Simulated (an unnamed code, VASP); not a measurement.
# AlN in two plane-wave programs

One calculation is typed for both programs; each brings its own data sets. How far apart do they land? The cell is taken from a series of runs on this material, whose earlier steps may have relaxed, scaled, displaced or heated it; both programs get it as it stands.

Main program and level: unnamed code; plane waves, with VASP 6.6.1 beside it; LDA.

## 1. Starting point

Symmetry: Fm-3m, No. 225, cubic system. Conventional cell: a = 4.050 Å, b = 4.050 Å, c = 4.050 Å, α = 90.00°, β = 90.00°, γ = 90.00°. Nearest to Al lie 6 N at 2.02 Å. Nearest to N lie 6 Al at 2.02 Å. Farther neighbours and most contacts between anions are not listed.

## 2. VASP: zone-centre phonons, LDA

Second derivatives magnify differences that forces hide, and they need a tight electronic threshold.

Lines of VASP's logs that name or quote its potential files are left out.

INCAR

```
SYSTEM = AlN
PREC = Accurate
ENCUT = 600
EDIFF = 1E-08
NELM = 120
ISMEAR = 0
SIGMA = 0.01
LREAL = .FALSE.
ALGO = Normal
GGA = PW92
NBANDS = 10
LORBIT = 11
LWAVE = .FALSE.
LCHARG = .FALSE.
ISIF = 2
IBRION = 8
LEPSILON = .TRUE.
LASPH = .TRUE.
GGA_COMPAT = .FALSE.
EFERMI = MIDGAP
KPAR = 2
```

POSCAR

```
AlN
1.0
    0.0000000000      2.0249501513      2.0249501513
    2.0249501513      0.0000000000      2.0249501513
    2.0249501513      2.0249501513      0.0000000000
Al N
1 1
Direct
    0.5000000000      0.5000000000      0.5000000000
    0.0000000000      0.0000000000      1.0000000000
```

KPOINTS

```
Automatic mesh
0
Gamma
12 12 12
0 0 0
```

Potentials, in the order of the species: Al and N (LDA family, release 64).

Run with:

```
$ mpirun -np 2 vasp_std
```

Numbers of over 12 decimals in the logs are rounded to 6 here.

Output:

```text
[banner, memory and clock lines left out]
running    2 mpi-ranks, on    1 nodes
 distrk:  each k-point on    1 cores,    2 groups
 distr:  one band on    1 cores,    1 groups

 POSCAR found type information on POSCAR AlN
 POSCAR found :  2 types and       2 ions
|                                                                             |
|               ----> ADVICE to this user running VASP <----                  |
|                                                                             |
|     You enforced a specific xc type in the INCAR file but a different       |
|     [... a line on the potential file left out ...]
|     I HOPE YOU KNOW WHAT YOU ARE DOING!                                     |
|                                                                             |

 LDA part: xc-table for (Slater(with rela. corr.)+PW92), standard interpolation
 POSCAR, INCAR and KPOINTS ok, starting setup
 FFT: planning ... GRIDC
 FFT: planning ... GRID_SOFT
 FFT: planning ... GRID
 WAVECAR not read
 entering main loop
       N       E                     dE             d eps       ncg     rms          rms(c)
DAV:   1     0.769176375605E+01    0.76918E+01   -0.45026E+03  1456   0.832E+02
DAV:   2    -0.174507656637E+02   -0.25143E+02   -0.24090E+02  1836   0.122E+02
DAV:   3    -0.181072391659E+02   -0.65647E+00   -0.65511E+00  1668   0.179E+01
DAV:   4    -0.181090756298E+02   -0.18365E-02   -0.18364E-02  1668   0.115E+00
DAV:   5    -0.181090848408E+02   -0.92110E-05   -0.92109E-05  1630   0.826E-02    0.766E+00
DAV:   6    -0.162871755510E+02    0.18219E+01   -0.85971E+00  1498   0.163E+01    0.273E+00
DAV:   7    -0.162509713504E+02    0.36204E-01   -0.11330E-01  1642   0.272E+00    0.168E+00
DAV:   8    -0.162314722055E+02    0.19499E-01   -0.13894E-02  1486   0.117E+00    0.232E-01
DAV:   9    -0.162313894994E+02    0.82706E-04   -0.48782E-04  1702   0.134E-01    0.142E-01
DAV:  10    -0.162313912840E+02   -0.17846E-05   -0.14964E-05  1564   0.329E-02    0.233E-02
DAV:  11    -0.162313909750E+02    0.30902E-06   -0.38044E-07  1744   0.554E-03    0.486E-03
DAV:  12    -0.162313909682E+02    0.67730E-08   -0.22495E-08  1542   0.107E-03
   1 F= -.16231391E+02 E0= -.16231391E+02  d E =0.000000E+00
 Linear response reoptimize wavefunctions to high precision
DAV:   1    -0.162313909683E+02   -0.70202E-10   -0.73396E-10  1024   0.178E-04
 Linear response G [H, r] |phi>, progress :
  Direction:   1
       N       E                     dE             d eps       ncg     rms
RMM:   1    -0.363335659294E+02   -0.36334E+02    0.16493E+00  3448   0.492E+01
RMM:   2    -0.319731809422E+02    0.43604E+01   -0.14380E+00  2304   0.933E+00
RMM:   3    -0.319779983881E+02   -0.48174E-02   -0.99409E-03  2388   0.733E-01
RMM:   4    -0.319780667776E+02   -0.68389E-04   -0.85222E-05  2485   0.753E-02
RMM:   5    -0.319780690177E+02   -0.22401E-05   -0.25706E-06  2525   0.855E-03
RMM:   6    -0.319780690957E+02   -0.77965E-07   -0.24954E-06  2565   0.105E-03
RMM:   7    -0.319780694903E+02   -0.39464E-06   -0.35976E-07  2363   0.192E-04
RMM:   8    -0.319780690142E+02    0.47613E-06    0.68101E-06  1959   0.108E-04
RMM:   9    -0.319780691186E+02   -0.10439E-06   -0.93750E-07  1803   0.104E-04
RMM:  10    -0.319780691184E+02    0.22191E-09   -0.21553E-06  1628   0.104E-04
RMM:  11    -0.319780691184E+02    0.86473E-11   -0.11714E-06  1435   0.105E-04
 Linear response G [H, r] |phi>, progress :
  Direction:   2
       N       E                     dE             d eps       ncg     rms
RMM:   1    -0.350820452241E+02   -0.35082E+02   -0.14915E+01  3451   0.472E+01
RMM:   2    -0.316836401534E+02    0.33984E+01   -0.11615E+00  2290   0.869E+00
RMM:   3    -0.316895730605E+02   -0.59329E-02   -0.66982E-03  2382   0.652E-01
RMM:   4    -0.316896444834E+02   -0.71423E-04   -0.52476E-05  2464   0.657E-02
RMM:   5    -0.316896464320E+02   -0.19486E-05   -0.72442E-07  2497   0.738E-03
RMM:   6    -0.316896463700E+02    0.61931E-07    0.12857E-06  2556   0.896E-04
RMM:   7    -0.316896460800E+02    0.28999E-06    0.62445E-06  2347   0.170E-04
RMM:   8    -0.316896453166E+02    0.76340E-06    0.38547E-06  1932   0.995E-05
RMM:   9    -0.316896452830E+02    0.33598E-07   -0.23281E-06  1782   0.989E-05
RMM:  10    -0.316896452828E+02    0.22054E-09   -0.26676E-06  1552   0.995E-05
RMM:  11    -0.316896452828E+02    0.19931E-10   -0.14071E-06  1371   0.998E-05
 Linear response G [H, r] |phi>, progress :
  Direction:   3
       N       E                     dE             d eps       ncg     rms
RMM:   1    -0.269920919245E+02   -0.26992E+02    0.85787E+01  3148   0.476E+01
RMM:   2    -0.236869736502E+02    0.33051E+01   -0.10733E+00  2272   0.800E+00
RMM:   3    -0.236888861392E+02   -0.19125E-02   -0.69688E-03  2344   0.602E-01
RMM:   4    -0.236889010022E+02   -0.14863E-04   -0.66799E-05  2427   0.616E-02
RMM:   5    -0.236889015522E+02   -0.55007E-06   -0.91037E-07  2436   0.698E-03
RMM:   6    -0.236889015636E+02   -0.11394E-07    0.17066E-07  2435   0.900E-04
RMM:   7    -0.236889015722E+02   -0.85750E-08    0.16005E-06  2187   0.185E-04
RMM:   8    -0.236889016120E+02   -0.39819E-07    0.24716E-06  1849   0.114E-04
RMM:   9    -0.236889016399E+02   -0.27934E-07    0.59141E-07  1724   0.111E-04
RMM:  10    -0.236889016400E+02   -0.96609E-10    0.54808E-07  1539   0.112E-04
[...]
RMM:   1    -0.115812552853E+00   -0.11581E+00   -0.32795E-01  3116   0.163E+00
RMM:   2    -0.117088641672E+00   -0.12761E-02   -0.59804E-04  2303   0.152E-01
RMM:   3    -0.117094286892E+00   -0.56452E-05   -0.35173E-06  2320   0.123E-02
RMM:   4    -0.117094322180E+00   -0.35289E-07   -0.39293E-08  2341   0.124E-03
RMM:   5    -0.117094322686E+00   -0.50596E-09   -0.52594E-10  1948   0.144E-04
 change of polarisation eV/A/(eV/A) component  3 :     0.041    -0.049     0.234
 dielectric tensor                  component  3 :     0.446    -0.535     3.552
 Linear response to external field, progress :
  Direction:   1
       N       E                     dE             d eps       ncg     rms          rms(c)
RMM:   1    -0.197055709871E+00   -0.19706E+00   -0.68461E-01  7173   0.200E+00
RMM:   2    -0.199041468785E+00   -0.19858E-02   -0.10876E-03  5211   0.196E-01    0.668E-01
RMM:   3    -0.193825363041E+00    0.52161E-02   -0.21568E-03  5040   0.321E-01    0.392E-01
RMM:   4    -0.199673574177E+00   -0.58482E-02   -0.28968E-03  5081   0.386E-01    0.493E-02
RMM:   5    -0.200583308964E+00   -0.90973E-03   -0.46223E-05  5344   0.585E-02    0.730E-03
RMM:   6    -0.200675887561E+00   -0.92579E-04   -0.22743E-07  5437   0.434E-03    0.303E-03
RMM:   7    -0.200693685402E+00   -0.17798E-04   -0.51988E-08  5513   0.172E-03    0.192E-04
RMM:   8    -0.200695276139E+00   -0.15907E-05   -0.48715E-12  5017   0.134E-04    0.707E-05
RMM:   9    -0.200695393653E+00   -0.11751E-06   -0.43565E-11  3497   0.412E-05    0.453E-06
 change of polarisation eV/A/(eV/A) component  1 :     0.378     0.126     0.042
 dielectric tensor                  component  1 :     5.114     1.373     0.459
 Linear response to external field, progress :
  Direction:   2
       N       E                     dE             d eps       ncg     rms          rms(c)
RMM:   1    -0.196944908648E+00   -0.19694E+00   -0.68351E-01  7200   0.201E+00
RMM:   2    -0.199041509946E+00   -0.20966E-02   -0.10832E-03  5215   0.197E-01    0.668E-01
RMM:   3    -0.193825340668E+00    0.52162E-02   -0.21560E-03  5053   0.321E-01    0.392E-01
RMM:   4    -0.199673497570E+00   -0.58482E-02   -0.28951E-03  5087   0.386E-01    0.493E-02
RMM:   5    -0.200583327092E+00   -0.90983E-03   -0.46154E-05  5348   0.584E-02    0.730E-03
RMM:   6    -0.200675936847E+00   -0.92610E-04   -0.22682E-07  5444   0.434E-03    0.303E-03
RMM:   7    -0.200693692590E+00   -0.17756E-04   -0.52134E-08  5515   0.172E-03    0.192E-04
RMM:   8    -0.200695294929E+00   -0.16023E-05   -0.16916E-10  5016   0.135E-04    0.691E-05
RMM:   9    -0.200695393109E+00   -0.98180E-07   -0.15505E-11  3494   0.410E-05    0.455E-06
 change of polarisation eV/A/(eV/A) component  2 :     0.112     0.378     0.011
 dielectric tensor                  component  2 :     1.219     5.114     0.121
 Linear response to external field, progress :
  Direction:   3
       N       E                     dE             d eps       ncg     rms          rms(c)
RMM:   1    -0.196947884449E+00   -0.19695E+00   -0.68354E-01  7200   0.201E+00
RMM:   2    -0.199041489675E+00   -0.20936E-02   -0.10830E-03  5217   0.197E-01    0.668E-01
RMM:   3    -0.193825285832E+00    0.52162E-02   -0.21577E-03  5053   0.321E-01    0.392E-01
RMM:   4    -0.199673470646E+00   -0.58482E-02   -0.28974E-03  5088   0.386E-01    0.493E-02
RMM:   5    -0.200583335619E+00   -0.90986E-03   -0.46207E-05  5350   0.585E-02    0.730E-03
RMM:   6    -0.200675937180E+00   -0.92602E-04   -0.22700E-07  5448   0.435E-03    0.303E-03
RMM:   7    -0.200693688426E+00   -0.17751E-04   -0.52189E-08  5523   0.172E-03    0.192E-04
RMM:   8    -0.200695297476E+00   -0.16091E-05   -0.26410E-10  5001   0.135E-04    0.692E-05
RMM:   9    -0.200695393271E+00   -0.95795E-07   -0.13011E-11  3511   0.410E-05    0.455E-06
 change of polarisation eV/A/(eV/A) component  3 :     0.025     0.093     0.378
 dielectric tensor                  component  3 :     0.273     1.015     5.114
 Linear response DOF=           2
 Linear response progress:
  Degree of freedom:   1/  2
       N       E                     dE             d eps       ncg     rms          rms(c)
RMM:   1    -0.513499531724E-02   -0.51350E-02    0.34862E-03  7198   0.659E-01
RMM:   2    -0.480793873217E-02    0.32706E-03   -0.14660E-04  4939   0.102E-01    0.661E-02
RMM:   3    -0.474209254879E-02    0.65846E-04   -0.48203E-05  5124   0.448E-02    0.345E-02
RMM:   4    -0.475812010661E-02   -0.16028E-04   -0.35345E-05  5147   0.379E-02    0.679E-03
RMM:   5    -0.475760082183E-02    0.51928E-06   -0.37613E-07  5227   0.480E-03    0.746E-04
RMM:   6    -0.475707279967E-02    0.52802E-06   -0.21141E-09  5282   0.416E-04    0.302E-04
RMM:   7    -0.475638382076E-02    0.68898E-06   -0.92676E-10  5317   0.237E-04    0.152E-05
RMM:   8    -0.475642351098E-02   -0.39690E-07   -0.63265E-12  5602   0.227E-05    0.704E-06
RMM:   9    -0.475642593048E-02   -0.24195E-08    0.22599E-11  5426   0.686E-06    0.455E-07
 first order change of Fermi-energy   0.11536E-05
 force on displaced ion       1 direction 1 :  -6.787   0.000   0.000
 Born effective charge ion    1 direction 1 :   2.962   0.000   0.000
 Linear response progress:
  Degree of freedom:   2/  2
       N       E                     dE             d eps       ncg     rms          rms(c)
RMM:   1    -0.228630814704E+00   -0.22863E+00    0.18711E-01  6301   0.321E+00
RMM:   2    -0.229973336191E+00   -0.13425E-02   -0.19811E-03  5040   0.380E-01    0.178E-01
RMM:   3    -0.230906416752E+00   -0.93308E-03   -0.53292E-04  4672   0.166E-01    0.904E-02
RMM:   4    -0.232796204334E+00   -0.18898E-02   -0.47286E-04  4687   0.152E-01    0.221E-02
RMM:   5    -0.232852804209E+00   -0.56600E-04   -0.10974E-05  5313   0.269E-02    0.164E-03
RMM:   6    -0.232864512011E+00   -0.11708E-04   -0.63423E-08  5383   0.207E-03    0.783E-04
RMM:   7    -0.232866362138E+00   -0.18501E-05   -0.50579E-09  5432   0.571E-04    0.680E-05
RMM:   8    -0.232865471718E+00    0.89042E-06   -0.78524E-12  5591   0.631E-05    0.347E-05
RMM:   9    -0.232865315627E+00    0.15609E-06    0.42154E-10  5751   0.188E-05    0.101E-06
RMM:  10    -0.232865334074E+00   -0.18447E-07    0.18173E-09  4970   0.754E-06    0.504E-07
RMM:  11    -0.232865334217E+00   -0.14317E-09    0.36083E-09  4122   0.692E-06    0.112E-07
 first order change of Fermi-energy   0.11667E-02
 force on displaced ion       2 direction 1 :  -6.786   0.000   0.000
 Born effective charge ion    2 direction 1 :  -2.962   0.000   0.000
 Born effective charges drift removed
 Linear response finished
```

From OUTCAR (step 2):

```text
ion  position               nearest neighbor table
   1  0.500  0.500  0.500-   2 2.02   2 2.02   2 2.02   2 2.02   2 2.02   2 2.02
   2  0.000  0.000  0.000-   1 2.02   1 2.02   1 2.02   1 2.02   1 2.02   1 2.02

  LATTYP: Found a face centered cubic cell.
 ALAT       =     4.0499003026

 Subroutine GETGRP returns: Found 48 space group operations
 (whereof 48 operations were pure point group operations)

The static configuration has the point symmetry O_h .

 Found     72 irreducible k-points:

   k-points           NKPTS =     72   k-points in BZ     NKDIM =     72   number of bands    NBANDS=     10

   dimension x,y,z NGX =    24 NGY =   24 NGZ =   24
   dimension x,y,z NGXF=    48 NGYF=   48 NGZF=   48

   ENCUT  =  600.0 eV  44.10 Ry    6.64 a.u.   5.72  5.72  5.72*2*pi/ulx,y,z

   NELECT =       8.0000    total number of electrons

 k-points in reciprocal lattice and weights: Automatic mesh
   0.00000000  0.00000000  0.00000000       0.001
   0.08333333  0.00000000  0.00000000       0.005
   0.16666667  0.00000000  0.00000000       0.005
   0.25000000  0.00000000  0.00000000       0.005
   0.33333333  0.00000000  0.00000000       0.005
   0.41666667  0.00000000  0.00000000       0.005
   0.50000000  0.00000000  0.00000000       0.002
   0.08333333  0.08333333  0.00000000       0.003
   0.16666667  0.08333333  0.00000000       0.014
[...]
-0.33333333  0.50000000  0.16666667       0.007
  -0.25000000  0.50000000  0.25000000       0.003

 average (electrostatic) potential at core
       1 -67.5414       2 -56.9580

  Total       -0.7706632     -0.7706632     -0.7706632     -0.0000000     -0.0000000     -0.0000000
  in kB      -74.3536319    -74.3536319    -74.3536319     -0.0000000     -0.0000000     -0.0000000
  external PRESSURE =     -74.3536319 kB  Pullay stress =       0.0000000 kB

  energy-cutoff  :      600.00
  volume of cell :       16.61
      direct lattice vectors                 reciprocal lattice vectors
     0.000000000  2.024950151  2.024950151    -0.246919659  0.246919659  0.246919659
     2.024950151  0.000000000  2.024950151     0.246919659 -0.246919659  0.246919659
     2.024950151  2.024950151  0.000000000     0.246919659  0.246919659 -0.246919659

 POSITION                                       TOTAL-FORCE (eV/Angst)
 -----------------------------------------------------------------------------------
      2.02495      2.02495      2.02495         0.000000     -0.000000     -0.000000
      0.00000      0.00000      0.00000        -0.000000      0.000000      0.000000
 -----------------------------------------------------------------------------------
    total drift:                                0.000000     -0.000000     -0.000000

 MACROSCOPIC STATIC DIELECTRIC TENSOR (including local field effects in DFT)
 ------------------------------------------------------
           5.114437    -0.000000    -0.000000
          -0.000000     5.114437     0.000000
          -0.000000    -0.000000     5.114437
 ------------------------------------------------------

 PIEZOELECTRIC TENSOR (including local field effects)  for field in x, y, z        (C/m^2)
          XX          YY          ZZ          XY          YZ          ZX
  --------------------------------------------------------------------------------
  x     0.00000     0.00000     0.00000     0.00000     0.00000     0.00000
  y     0.00000     0.00000     0.00000     0.00000     0.00000     0.00000
  z     0.00000     0.00000     0.00000     0.00000     0.00000     0.00000

 BORN EFFECTIVE CHARGES (including local field effects) (in |e|, cummulative output)
 ---------------------------------------------------------------------------------
 ion    1
    1     2.96213     0.00000     0.00000
    2    -0.00000     2.96213     0.00000
    3     0.00000     0.00000     2.96213
 ion    2
    1    -2.96213    -0.00000     0.00000
    2     0.00000    -2.96213     0.00000
    3     0.00000     0.00000    -2.96213

 Eigenvectors and eigenvalues of the dynamical matrix
 ----------------------------------------------------

   1 f  =   13.413822 THz    84.281528 2PiTHz  447.436930 cm-1    55.475084 meV
             X         Y         Z           dx          dy          dz
      2.024950  2.024950  2.024950    -0.048904   -0.581108    0.040153
      0.000000  0.000000  0.000000     0.067880    0.806595   -0.055733

   2 f  =   13.413822 THz    84.281528 2PiTHz  447.436930 cm-1    55.475084 meV
             X         Y         Z           dx          dy          dz
      2.024950  2.024950  2.024950    -0.013520   -0.039151   -0.583074
      0.000000  0.000000  0.000000     0.018766    0.054342    0.809323

   3 f  =   13.413822 THz    84.281528 2PiTHz  447.436930 cm-1    55.475084 meV
             X         Y         Z           dx          dy          dz
      2.024950  2.024950  2.024950    -0.582337    0.049710    0.010165
      0.000000  0.000000  0.000000     0.808300   -0.068998   -0.014110

   4 f/i=    0.000747 THz     0.004696 2PiTHz    0.024933 cm-1     0.003091 meV
             X         Y         Z           dx          dy          dz
      2.024950  2.024950  2.024950     0.752215    0.298123    0.060042
      0.000000  0.000000  0.000000     0.541930    0.214781    0.043257

   5 f/i=    0.000747 THz     0.004696 2PiTHz    0.024933 cm-1     0.003091 meV
             X         Y         Z           dx          dy          dz
      2.024950  2.024950  2.024950     0.216434   -0.412280   -0.664448
      0.000000  0.000000  0.000000     0.155929   -0.297026   -0.478699

   6 f/i=    0.000747 THz     0.004696 2PiTHz    0.024933 cm-1     0.003091 meV
             X         Y         Z           dx          dy          dz
      2.024950  2.024950  2.024950    -0.213632    0.632026   -0.461751
      0.000000  0.000000  0.000000    -0.153910    0.455341   -0.332666

 MACROSCOPIC STATIC DIELECTRIC TENSOR IONIC CONTRIBUTION
 ------------------------------------------------------
          14.088241     0.000000    -0.000000
           0.000000    14.088241    -0.000000
          -0.000000    -0.000000    14.088241
 ------------------------------------------------------

 ELASTIC MODULI CONTR FROM IONIC RELAXATION (kBar)
 Direction    XX          YY          ZZ          XY          YZ          ZX
 --------------------------------------------------------------------------------
 XX           0.0000      0.0000      0.0000      0.0000      0.0000      0.0000
 YY           0.0000      0.0000      0.0000      0.0000      0.0000      0.0000
 ZZ           0.0000      0.0000      0.0000      0.0000      0.0000      0.0000
 XY           0.0000      0.0000      0.0000      0.0000      0.0000      0.0000
 YZ           0.0000      0.0000      0.0000      0.0000      0.0000      0.0000
 ZX           0.0000      0.0000      0.0000      0.0000      0.0000      0.0000
 --------------------------------------------------------------------------------

 PIEZOELECTRIC TENSOR IONIC CONTR  for field in x, y, z        (C/m^2)
          XX          YY          ZZ          XY          YZ          ZX
  --------------------------------------------------------------------------------
  x     0.00000     0.00000     0.00000     0.00000     0.00000     0.00000
  y     0.00000     0.00000     0.00000     0.00000     0.00000     0.00000
  z     0.00000     0.00000     0.00000     0.00000     0.00000     0.00000
```

(Part 1 of 2 ends here.)

[Lines on the potential files, build, host, timing and source positions are cut from VASP's logs without a mark.]

[Logs are printed without paths, hosts, clocks, repeated set-up lines and the standing remarks that a program may print on its own settings, such as how far it seeks lower states.]

[Hosts, paths, dates, database ids (printed as entryN), source tags and the programs' standing remarks are cut or masked in the printed files.]

[VASP runs that did not converge can be left out without a line of their own.]
